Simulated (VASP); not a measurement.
# Au8Br7 (a cell with a defect) in VASP: a series of runs

One crystal, Au8Br7 (a cell with a defect), is run at these levels: PBE; tasks: single point.

All numbers are computed with VASP 6.6.1; they aren't measurements. Logs are shortened: lines on timing, memory, paths and dates and some standing lists are left out, and cuts for length are marked.

### Step 1. The crystal as given

The cell holds a defect, 15 atoms: a = 6.676 Å, b = 6.676 Å, c = 13.352 Å, α = 118.07°, β = 118.07°, γ = 93.38°.

### Step 2. Single point, PBE

The input, INCAR:

```
PREC = Accurate ; ENCUT = 520
EDIFF = 1E-7 ; ISMEAR = -1
SIGMA = 0.1 ; LREAL = Auto
LASPH = T ; NELM = 100
ALGO = Fast ; ISIF = 2
LWAVE = F ; LCHARG = F
GGA = PE ; NBANDS = 82
```

The input, KPOINTS:

```
regular mesh
0
Gamma
  3 3 2
```

The input, POSCAR:

```
Au8Br7
1.0
   -3.4350960000      3.4350960000      4.5794680000
    3.4350960000     -3.4350960000      4.5794680000
    6.8701920000      6.8701920000     -9.1589360000
Au Br
8 7
Direct
   -0.0787728843      0.0643740613     -0.0275637857
   -0.0274336846      0.4905139943     -0.0266109011
    0.4370078788     -0.0641229484      0.2275707142
   -0.0217459190      0.0811922522      0.2215298350
   -0.0421070149     -0.0373138446      0.4769833216
    0.1193560180      0.6682550880      0.5879874973
    0.5664465418      0.0526246573      0.7648388138
    0.0039422297     -0.0658048749      0.7679325410
    0.3953610367      0.1343552307      0.1113417209
    0.2460445724      0.4819698566      0.4254183871
    0.5274005445      0.7564072447      0.3570537767
    0.3833926067      0.1933685142      0.6037145687
    0.2530095229      0.3663510423      0.9015992566
    0.7008605863      0.7256153529      0.9869320974
    0.8456113657      0.4887484134      0.6346648682
```

Potentials or basis: VASP PAW PBE potentials, release 64 (Au, Br).

Run with:

```sh
> cat potpaw_PBE.64/Au/POTCAR potpaw_PBE.64/Br/POTCAR > POTCAR
> mpirun -np 1 vasp_std > vasp.out
```

OUTCAR:

```text
PREC = Accurate
   ENCUT = 520
   EDIFF = 1E-7
   ISMEAR = -1
   LREAL = Auto
   LASPH = T
   NELM = 100
   ISIF = 2
   GGA = PE

 ion  position               nearest neighbor table
   1  0.921  0.064  0.972-   7 2.63   9 2.68  14 2.76   8 2.79   2 2.84   4 3.11
   2  0.973  0.491  0.973-  14 2.48  13 2.50   7 2.82   1 2.84   3 3.08   8 3.52
   3  0.437  0.936  0.228-   9 2.41  11 2.42   2 3.08   4 3.24   5 3.42
   4  0.978  0.081  0.222-  10 2.40  14 2.43   1 3.11   3 3.24
   5  0.958  0.963  0.477-  12 2.41  11 2.42   6 2.95   3 3.42
   6  0.119  0.668  0.588-  10 2.51  15 2.58   8 2.72   7 2.80   5 2.95
   7  0.566  0.053  0.765-  12 2.56   1 2.63   6 2.80   2 2.82   8 3.06
   8  0.004  0.934  0.768-  15 2.45  13 2.46   6 2.72   1 2.79   7 3.06   2 3.52
   9  0.395  0.134  0.111-   3 2.41   1 2.68
  10  0.246  0.482  0.425-   4 2.40   6 2.51
  11  0.527  0.756  0.357-   3 2.42   5 2.42
  12  0.383  0.193  0.604-   5 2.41   7 2.56
  13  0.253  0.366  0.902-   8 2.46   2 2.50
  14  0.701  0.726  0.987-   4 2.43   2 2.48   1 2.76
  15  0.846  0.489  0.635-   8 2.45   6 2.58

  LATTYP: Found a base centered orthorhombic cell.
 ALAT       =     9.1589360000
 B/A-ratio  =     1.0608130358
 C/A-ratio  =     1.0608130358

  Lattice vectors:

 A1 = (  -3.4350960000,   3.4350960000,   4.5794680000)
 A2 = (   3.4350960000,  -3.4350960000,   4.5794680000)
 A3 = (   6.8701920000,   6.8701920000,   0.0000000000)

Analysis of symmetry for initial positions (statically):
=====================================================================
 Subroutine PRICEL returns:
 Original cell was already a primitive cell.

 Routine SETGRP: Setting up the symmetry group for a
 base centered orthorhombic supercell.

 Subroutine GETGRP returns: Found  1 space group operations
 (whereof  1 operations were pure point group operations)
 out of a pool of  8 trial point group operations.

The static configuration has the point symmetry C_1 .

Analysis of symmetry for dynamics (positions and initial velocities):
=====================================================================
 Subroutine PRICEL returns:
 Original cell was already a primitive cell.

 Routine SETGRP: Setting up the symmetry group for a
 base centered orthorhombic supercell.

 Subroutine GETGRP returns: Found  1 space group operations
 (whereof  1 operations were pure point group operations)
 out of a pool of  8 trial point group operations.

The dynamic configuration has the point symmetry C_1 .

 Subroutine INISYM returns: Found  1 space group operations
 (whereof  1 operations are pure point group operations),
 and found     1 'primitive' translations

----------------------------------------------------------------------------------------

                                     Primitive cell

  volume of cell :     432.2975

  direct lattice vectors                    reciprocal lattice vectors
    -3.435096000  3.435096000  4.579468000     0.000000000  0.145556340  0.109182988
     3.435096000 -3.435096000  4.579468000     0.145556340  0.000000000  0.109182988
     6.870192000  6.870192000 -9.158936000     0.072778170  0.072778170  0.000000000

  length of vectors
     6.676173771  6.676173771 13.352347542     0.181954865  0.181954865  0.102923875

  position of ions in fractional coordinates (direct lattice)
     0.921227116  0.064374061  0.972436214
     0.972566315  0.490513994  0.973389099
     0.437007879  0.935877052  0.227570714
     0.978254081  0.081192252  0.221529835
     0.957892985  0.962686155  0.476983322
     0.119356018  0.668255088  0.587987497
     0.566446542  0.052624657  0.764838814
     0.003942230  0.934195125  0.767932541
     0.395361037  0.134355231  0.111341721
     0.246044572  0.481969857  0.425418387
     0.527400544  0.756407245  0.357053777
     0.383392607  0.193368514  0.603714569
     0.253009523  0.366351042  0.901599257
     0.700860586  0.725615353  0.986932097
     0.845611366  0.488748413  0.634664868
[... 55 lines left out ...]
|     Results are often still useful ...                                      |
|                                                                             |
 -----------------------------------------------------------------------------

 WARNING: IBZKPT: internal override: KBLOWUP is changed to .FALSE.
      ... skipping the blow-up phase ...

 Subroutine IBZKPT returns following result:
 ===========================================

 Found     10 irreducible k-points:

 Following reciprocal coordinates:
            Coordinates               Weight
  0.000000  0.000000  0.000000      1.000000
  0.333333  0.000000 -0.000000      2.000000
  0.000000  0.333333 -0.000000      2.000000
  0.333333  0.333333  0.000000      2.000000
 -0.333333  0.333333  0.000000      2.000000
  0.000000  0.000000  0.500000      1.000000
  0.333333  0.000000  0.500000      2.000000
  0.000000  0.333333  0.500000      2.000000
  0.333333  0.333333  0.500000      2.000000
 -0.333333  0.333333  0.500000      2.000000
   k-points           NKPTS =     10   k-points in BZ     NKDIM =     10   number of bands    NBANDS=     82
   number of dos      NEDOS =    301   number of ions     NIONS =     15
   total plane-waves  NPLWV = 250000
   dimension x,y,z NGX =    50 NGY =   50 NGZ =  100
   dimension x,y,z NGXF=   100 NGYF=  100 NGZF=  200
   ions per type =               8   7
   NGX,Y,Z   is equivalent  to a cutoff of  12.45, 12.45, 12.45 a.u.
   NGXF,Y,Z  is equivalent  to a cutoff of  24.90, 24.90, 24.90 a.u.
 SYSTEM =  unknown system
   PREC   = accura    normal or accurate (medium, high low for compatibility)
   ISTART =      0    job   : 0-new  1-cont  2-samecut
   ICHARG =      2    charge: 1-file 2-atom 10-const
   ISPIN  =      1    spin polarized calculation?
   LNONCOLLINEAR =      F non collinear calculations
   LSORBIT =      F    spin-orbit coupling
   LASPH  =      T    aspherical Exc in radial PAW
   ENCUT  =  520.0 eV  38.22 Ry    6.18 a.u.  12.41 12.41 24.83*2*pi/ulx,y,z
   NELM   =    100;   NELMIN=  2; NELMDL= -5     # of ELM steps
   EDIFF  = 0.1E-06   stopping-criterion for ELM
   LREAL  =      T    real-space projection
   EDIFFG = 0.1E-05   stopping-criterion for IOM
   NSW    =      0    number of steps for IOM
   IBRION =     -1    ionic relax: 0-MD 1-quasi-New 2-CG
   NFREE  =      0    steps in history (QN), initial steepest desc. (CG)
   ISIF   =      2    stress and relaxation
   ISYM   =      2    0-nonsym 1-usesym 2-fastsym
   POTIM  = 0.5000    time-step for ionic-motion
   TEBEG  =    0.0;   TEEND  =   0.0 temperature during run
   PSTRESS=    0.0 pullay stress
   NELECT =     137.0000    total number of electrons
   NUPDOWN=      -1.0000    fix difference up-down
   EMIN   =  10.00;   EMAX   =-10.00  energy-range for DOS
   EFERMI =   0.00;   METHOD = LEGACY
   ISMEAR =    -1;   SIGMA  =   0.10  broadening in eV -4-tet -1-fermi 0-gaus
   EFERMI_NEDOS =   21; number of points for ismear=-14 and -15
   IALGO  =     68    algorithm
   IMIX   =      4    mixing-type and parameters
     AMIX     =   0.40;   BMIX     =  1.00
     AMIX_MAG =   1.60;   BMIX_MAG =  1.00
  volume/ion in A,a.u.               =      28.82       194.49
  Fermi-wavevector in a.u.,A,eV,Ry     =   1.116145  2.109209 16.949873  1.245780
  Thomas-Fermi vector in A             =   2.252757
   LORBIT       =      0    0 simple, 1 ext, 2 COOP (PROOUT), +10 PAW based schemes
   GGA     = PE    functional components
   LHFCALC =     F    Hartree Fock is set to
   AEXX    =    0.0000 exact exchange contribution
   IVDW    =     0    specifies the selected vdW correction
   LEPSILON=     F    determine dielectric tensor
   LRPA    =     F    only Hartree local field effects (RPA)
 non-spin polarized calculation
 RMM-DIIS sequential band-by-band and
  energy-cutoff  :      520.00
  volume of cell :      432.30
 maximum number of plane-waves:     11667
 NGX is ok and might be reduce to    50
   NGX = 25   NGY = 25   NGZ = 49

 number of electron     137.0000002 magnetization

 Free energy of the ion-electron system (eV)
  ---------------------------------------------------
  ext. energy  EPLUGINS =         0.00000000
  ---------------------------------------------------
  free energy    TOTEN  =       -36.86195078 eV

  energy without entropy =      -36.77753962  energy(sigma->0) =      -36.81974520

 E-fermi :   2.5539     XC(G=0):  -8.8911

 val. band max:        2.4783483113   @ k =   0.3333   0.0000  -0.0000
 cond. band min:       2.7011460874   @ k =   0.3333   0.3333   0.0000
 fundamental gap:      0.2227977761
 Fermi energy:         2.5538782301

 k-point     1 :       0.0000    0.0000    0.0000
  band No.  band energies     occupation
      1     -13.7629      2.00000
      2     -13.1681      2.00000
      3     -12.9564      2.00000
      4     -12.8109      2.00000
      5     -12.6390      2.00000
      6     -12.5073      2.00000
[... 819 lines left out ...]
     79       7.4505      0.00000
     80       7.6615      0.00000
 [bands above 80 left out]

------------------------ aborting loop because EDIFF is reached ----------------------------------------

  FORCE on cell =-STRESS in cart. coord.  units (eV):
  Direction    XX          YY          ZZ          XY          YZ          ZX
  --------------------------------------------------------------------------------------
  -------------------------------------------------------------------------------------
  Total        6.2876498      5.2940678      9.6656470     -0.0531419     -0.0331581      0.8213571
  in kB       23.3032316     19.6208269     35.8227351     -0.1969539     -0.1228901      3.0441063
  external PRESSURE =      26.2489312 kB  Pullay stress =       0.0000000 kB

 VOLUME and BASIS-vectors are now :
 -----------------------------------------------------------------------------
  energy-cutoff  :      520.00
  volume of cell :      432.30
      direct lattice vectors                 reciprocal lattice vectors
    -3.435096000  3.435096000  4.579468000     0.000000000  0.145556340  0.109182988
     3.435096000 -3.435096000  4.579468000     0.145556340  0.000000000  0.109182988
     6.870192000  6.870192000 -9.158936000     0.072778170  0.072778170  0.000000000

 POSITION                                       TOTAL-FORCE (eV/Angst)
 -----------------------------------------------------------------------------------
      3.73745      9.62420     -4.39295         0.006577      0.015243     -0.008073
      5.03147      8.34327     -2.21508        -0.041140      0.035112      0.054016
      3.27712     -0.15021      4.20278        -0.011896     -0.014146     -0.000128
     -1.55954      4.60345      2.82272         0.064558     -0.129917      0.106256
      3.29343      3.26050      4.42657         0.036357      0.012458     -0.052195
      5.92511      2.15407     -1.77850         0.093018      0.012840      0.036779
      3.48956      7.01962     -4.17009        -0.032214      0.042068      0.061214
      8.47135      2.08034     -2.73727        -0.010107     -0.035407     -0.083601
     -0.13164      1.66152      1.40605        -0.022720     -0.002506      0.007195
      3.73313      2.11228     -0.56246         0.048324      0.060691      0.005039
      3.23969      1.66637      2.60892         0.004216     -0.023237     -0.008563
      3.49488      4.80039     -2.88812         0.028210     -0.023202     -0.027418
      6.58350      5.80482     -5.42135        -0.082980      0.009501     -0.011534
      6.86545      6.69538     -2.50675        -0.033886      0.036643     -0.037791
      3.13441      5.58613      0.29780        -0.046319      0.003859     -0.041195
 -----------------------------------------------------------------------------------
    total drift:                               -0.002192      0.003716      0.002822

  FREE ENERGIE OF THE ION-ELECTRON SYSTEM (eV)
  ---------------------------------------------------
  free  energy   TOTEN  =       -36.8619507779 eV

  energy  without entropy=      -36.7775396240  energy(sigma->0) =      -36.81974520
```

Wall time 6 min (1 thread of Intel Xeon 6975P-C (Granite Rapids), shared host); peak memory 0.65 GiB.

Results:

```
Free energy            : -36.8620 eV
Pressure               : 2.6 GPa
Largest force          : 0.180 eV/Å
Band gap on the k mesh : none (metal or under the smearing width)
```

Forces on the atoms (eV/Å):
```
Au   0.007  0.015 -0.008
Au  -0.041  0.035  0.054
Au  -0.012 -0.014  0.000
Au   0.065 -0.130  0.106
Au   0.036  0.012 -0.052
Au   0.093  0.013  0.037
Au  -0.032  0.042  0.061
Au  -0.010 -0.035 -0.084
Br  -0.023 -0.003  0.007
Br   0.048  0.061  0.005
Br   0.004 -0.023 -0.009
Br   0.028 -0.023 -0.027
Br  -0.083  0.010 -0.012
Br  -0.034  0.037 -0.038
Br  -0.046  0.004 -0.041
```

Levels at points of the mesh, in eV from the Fermi level:
```
           k point  band 67  band 68  band 69  band 70  band 71  band 72
(0.00, 0.00, 0.00)    -0.87    -0.79    -0.25     1.02     1.86     2.32
(0.00, 0.00, 0.50)    -0.93    -0.84    -0.18     1.04     1.93     2.37
```

Caveat: the k mesh is coarse (spacing up to 0.38 Å⁻¹), so the values aren't converged; an odd number of electrons without spin polarisation forces a metal; a magnetic or distorted state may lie lower.

### Step 3. Single point, PBE

The input, INCAR:

```
PREC = Accurate
ENCUT = 520
EDIFF = 1E-6
ISMEAR = -1
SIGMA = 0.1
LREAL = Auto
LASPH = True
NELM = 100
ALGO = Fast
ISIF = 2
LWAVE = False
LCHARG = False
GGA = PE
NBANDS = 82
```

KPOINTS is that of step 2.

The input, POSCAR:

```
Au8Br7
1.0
   -3.4350960000      3.4350960000      4.5794680000
    3.4350960000     -3.4350960000      4.5794680000
    6.8701920000      6.8701920000     -9.1589360000
Au Br
8 7
Direct
   -0.0767950804      0.0232069283     -0.0311405416
   -0.0050964696      0.4966062484     -0.0153816662
    0.4459231055     -0.0666785802      0.2251252949
   -0.0045044896      0.0782570984      0.2317837697
   -0.0160588766     -0.0083967909      0.4944043776
    0.1479109382      0.6869101394      0.6001939975
    0.5855686245      0.0579954504      0.7764492608
   -0.0289439009     -0.0866109937      0.7512185977
    0.3912509086      0.1177569510      0.1003498883
    0.2003669782      0.5107361789      0.4008946184
    0.5533487316      0.7604516772      0.3588913527
    0.4081322723      0.2445601334      0.6341014924
    0.1851678156      0.3486604807      0.8596459895
    0.7749385802      0.6443741069      1.0903790607
    0.8100113750      0.4671662260      0.5987720576
```

Potentials or basis: VASP PAW PBE potentials, release 64 (Au, Br).

Run with:

```sh
> cat potpaw_PBE.64/Au/POTCAR potpaw_PBE.64/Br/POTCAR > POTCAR
> mpirun -np 1 vasp_std > vasp.out
```

It took 5.7 min on 1 thread of Intel Xeon 6975P-C (Granite Rapids), shared host; peak memory 0.63 GiB.

The run converged. Its results:

```yaml
Free_energy: -37.1728 eV
Pressure: 1.9 GPa
Largest_force: 0.175 eV/Å
Band_gap_on_the_k_mesh: none (metal or under the smearing width)
```

Forces in eV/Å, atoms in the order of the input:
```
Au  -0.023  0.005 -0.008
Au  -0.001  0.012  0.004
Au  -0.006 -0.006  0.010
Au  -0.001  0.010  0.001
Au   0.016  0.009  0.017
Au   0.002  0.004  0.012
Au   0.003  0.014  0.008
Au  -0.005 -0.027 -0.007
Br  -0.019 -0.010 -0.006
Br   0.011 -0.058  0.023
Br  -0.007 -0.001  0.017
Br   0.037  0.010  0.010
Br  -0.018 -0.058  0.005
Br   0.024  0.135 -0.108
Br  -0.012 -0.041  0.023
```

Stress tensor (GPa, compression positive):
```
 1.80 -0.16  0.25
-0.16  1.41  0.38
 0.25  0.38  2.63
```

Levels at points of the mesh, in eV from the Fermi level:
| k point | band 66 | band 67 | band 68 | band 69 | band 70 | band 71 | band 72 | band 73 |
| --- | --- | --- | --- | --- | --- | --- | --- | --- |
| (0.00, 0.00, 0.00) | -0.91 | -0.76 | -0.71 | 0.12 | 1.03 | 1.90 | 2.20 | 2.54 |
| (0.00, 0.00, 0.50) | -1.00 | -0.79 | -0.72 | 0.30 | 1.03 | 2.05 | 2.33 | 2.59 |

Caveat: the k mesh is coarse (spacing up to 0.38 Å⁻¹), so the values aren't converged; an odd number of electrons without spin polarisation forces a metal; a magnetic or distorted state may lie lower.

(Continued in part 2 of 2.)
